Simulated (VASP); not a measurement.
# A single sheet of ScHCl: what the settings do to the work function, part 2 of 2

How far does the level below the vacuum of a single sheet of ScHCl depend on the numerical settings, and how far on the functional?

VASP 6.6.1, plane waves and PAW; the level of theory is named at each step.

So far, highest filled level below the vacuum (eV): step 2 (the base run, LDA) 4.14; step 12 (a lower cutoff, ENCUT 280, LDA) 4.14; step 13 (another smearing width, SIGMA 0.02, LDA) 4.14; step 14 (another smearing width, SIGMA 0.4, LDA) 4.26; step 16 (another level, functional PBE, disp none) 3.82.

## Step 17: Another level, functional PBEsol, disp none (continued)

The PAW data sets were made with PBE, which is usual practice but a small mismatch for other functionals.

Against the base run its depth below the vacuum changes by -0.27 eV.

## Step 18: Another level, functional RPBE, disp none

This step: RPBE; plane waves and PAW (Cl, Sc_sv, H) (VASP 6.6.1).

The input, INCAR:

```
SYSTEM = ScHCl
PREC = Normal
ENCUT = 350
EDIFF = 1E-06
NELM = 120
ISMEAR = 0
SIGMA = 0.05
LREAL = .FALSE.
ALGO = Normal
GGA = RP
NBANDS = 25
LORBIT = 11
LWAVE = .FALSE.
LCHARG = .FALSE.
KPAR = 4
IDIPOL = 3
LDIPOL = .TRUE.
DIPOL = 0.5 0.5 0.5
LVHAR = .TRUE.
LVACPOTAV = .TRUE.
```

The input, POSCAR:

```
ScHCl
1.0
    3.4952533660      0.0000000000      0.0000000000
   -1.7476266830      3.0269782080      0.0000000000
    0.0000000000      0.0000000000     20.7437988004
Cl Sc H
2 2 2
Direct
    0.3333333330      0.6666666670      0.6384461650
    0.3333333330      0.6666666670      0.3615538350
    0.6666666670      0.3333333330      0.5604788170
    0.0000000000      0.0000000000      0.4395211830
    0.0000000000      0.0000000000      0.5360099470
    0.6666666670      0.3333333330      0.4639900530
```

The input, KPOINTS:

```
Automatic mesh
0
Gamma
9 9 1
0 0 0
```

PAW data sets: Cl, Sc_sv and H (PBE family, release 64).

Run with:

```bash
mpirun -np 4 vasp_std
```

It took 21 s on 4 MPI ranks of AMD EPYC 7R43, shared host; peak memory 0.61 GiB.

Against the base run its depth below the vacuum changes by -0.45 eV.

## Step 19: Another level, functional optB88-vdW, disp nonlocal

This step: optB88-vdW; plane waves and PAW (Cl, Sc_sv, H) (VASP 6.6.1).

INCAR: that of step 18 with these lines changed.

```diff
@@ -9,3 +9,8 @@
 ALGO = Normal
-GGA = RP
+GGA = BO
+AGGAC = 0
+LUSE_VDW = .TRUE.
+PARAM1 = 0.1833333333
+PARAM2 = 0.22
+LASPH = .TRUE.
 NBANDS = 25
```

POSCAR is that of step 18.

KPOINTS is that of step 18.

Run with:

```bash
mpirun -np 4 vasp_std
```

The job ended after 2.2 min (4 MPI ranks; peak memory 1.3 GiB).

Against the base run its depth below the vacuum changes by -0.06 eV.

## Step 20: Another level, functional r2SCAN, disp none

This step: r2SCAN; plane waves and PAW (Cl, Sc_sv, H) (VASP 6.6.1).

INCAR: that of step 19 with these lines changed.

```diff
@@ -9,7 +9,3 @@
 ALGO = Normal
-GGA = BO
-AGGAC = 0
-LUSE_VDW = .TRUE.
-PARAM1 = 0.1833333333
-PARAM2 = 0.22
+METAGGA = R2SCAN
 LASPH = .TRUE.
```

POSCAR is that of step 19.

KPOINTS is that of step 19.

Run with:

```bash
mpirun -np 4 vasp_std
```

Elapsed: 67 s, on 4 MPI ranks; peak memory 0.66 GiB; 4.4 min of CPU time.

Against the base run its depth below the vacuum changes by -0.40 eV.

## Step 21: Side by side

Times are for 4 MPI ranks of AMD EPYC 7R43, shared host. The runs compared:

```
no.  functional  highest filled level below the vacuum (eV)     time  memory (GiB)
  1         PBE                                       3.818     24 s          0.61
  2      PBEsol                                       3.871     22 s          0.62
  3        RPBE                                       3.689     21 s          0.61
  4  optB88-vdW                                       4.077  2.2 min           1.3
  5      r2SCAN                                       3.743     67 s          0.66
```

## Step 22: All runs together

This step: slab, study of settings, base LDA; plane waves and PAW (VASP 6.6.1).

This step runs nothing: it gathers the runs above.

This step gave:

```
highest filled level below the vacuum : 4.141 eV
```

Energies of other functionals are not comparable and are left out. All runs:

```
change from the base run  level below the vacuum (eV)  shift (eV)  energy change (meV/atom)  core seconds
                    base                        4.141           0                         0            76
              mesh 3 x 3                        4.018      -0.123                       5.2          24.8
              mesh 6 x 6                        4.182        0.04                      -1.9          53.6
            mesh 12 x 12                        4.096      -0.045                      -0.8           116
              vacuum 5 A                            -           -                      -1.7          34.4
              vacuum 8 A                        4.138      -0.004                      -0.1          45.6
             vacuum 24 A                        4.143       0.002                       0.1           124
           cutoff 210 eV                        4.131       -0.01                      38.2          37.6
           cutoff 280 eV                        4.141           0                       4.1          59.2
        smearing 0.02 eV                        4.139      -0.002                       0.1            84
         smearing 0.4 eV                        4.263       0.121                      -0.9            80
                     PBE                        3.818      -0.324                         -            96
                  PBEsol                        3.871       -0.27                         -            88
                    RPBE                        3.689      -0.453                         -            84
              optB88-vdW                        4.077      -0.065                         -           524
                  r2SCAN                        3.743      -0.399                         -           268
```

## Step 23: What came out

- highest filled level below the vacuum: 4.14 eV

What this shows: The base run puts the highest filled level 4.14 eV below the vacuum at the upper face. Among the meshes tried the largest shift is -0.12 eV (mesh 3 x 3, at 0.33 times the cost). The vacuum widths shift it by about 0.01 eV or less. The lower cutoffs shift it by about 0.01 eV or less. Among the smearing widths the largest shift is 0.12 eV (smearing 0.4 eV, at 1.1 times the cost). With vacuum 5 A no flat vacuum forms, so no level is given there, and the line on vacuum widths holds for the others alone. The densest mesh still moves the level by -0.04 eV, so the base mesh is converged no better than that. The functionals span 0.45 eV, from RPBE to LDA. The program warns that it found no field-free region at its default tolerance, also in runs whose level could not be checked against a flat part of the potential; that adds doubt to those levels. The thickness of the slab was not varied, and the small cell can't reconstruct. Costs come from a shared host, and the base run also writes a finer density of states, so small ratios mean little. All runs hold the atoms as cut and share one family of PAW data sets, so relaxation and each functional's own lattice are left out. LASPH is on in the runs with optB88-vdW and r2SCAN and off in those with LDA, PBE, PBEsol and RPBE, so these rows differ in more than the functional.

[Lines on the potential files, build, host, timing and source positions are cut from VASP's logs without a mark.]

[Logs are printed without paths, hosts, clocks, repeated set-up lines and the standing remarks that a program may print on its own settings, such as how far it seeks lower states.]

[Hosts, paths, dates, database ids (printed as entryN), source tags and the programs' standing remarks are cut or masked in the printed files.]

[Runs that stopped without an error message from VASP are left out.]

[In band tables of VASP the shares of atoms and orbitals are scaled to a sum of 1 inside the atoms' spheres.]
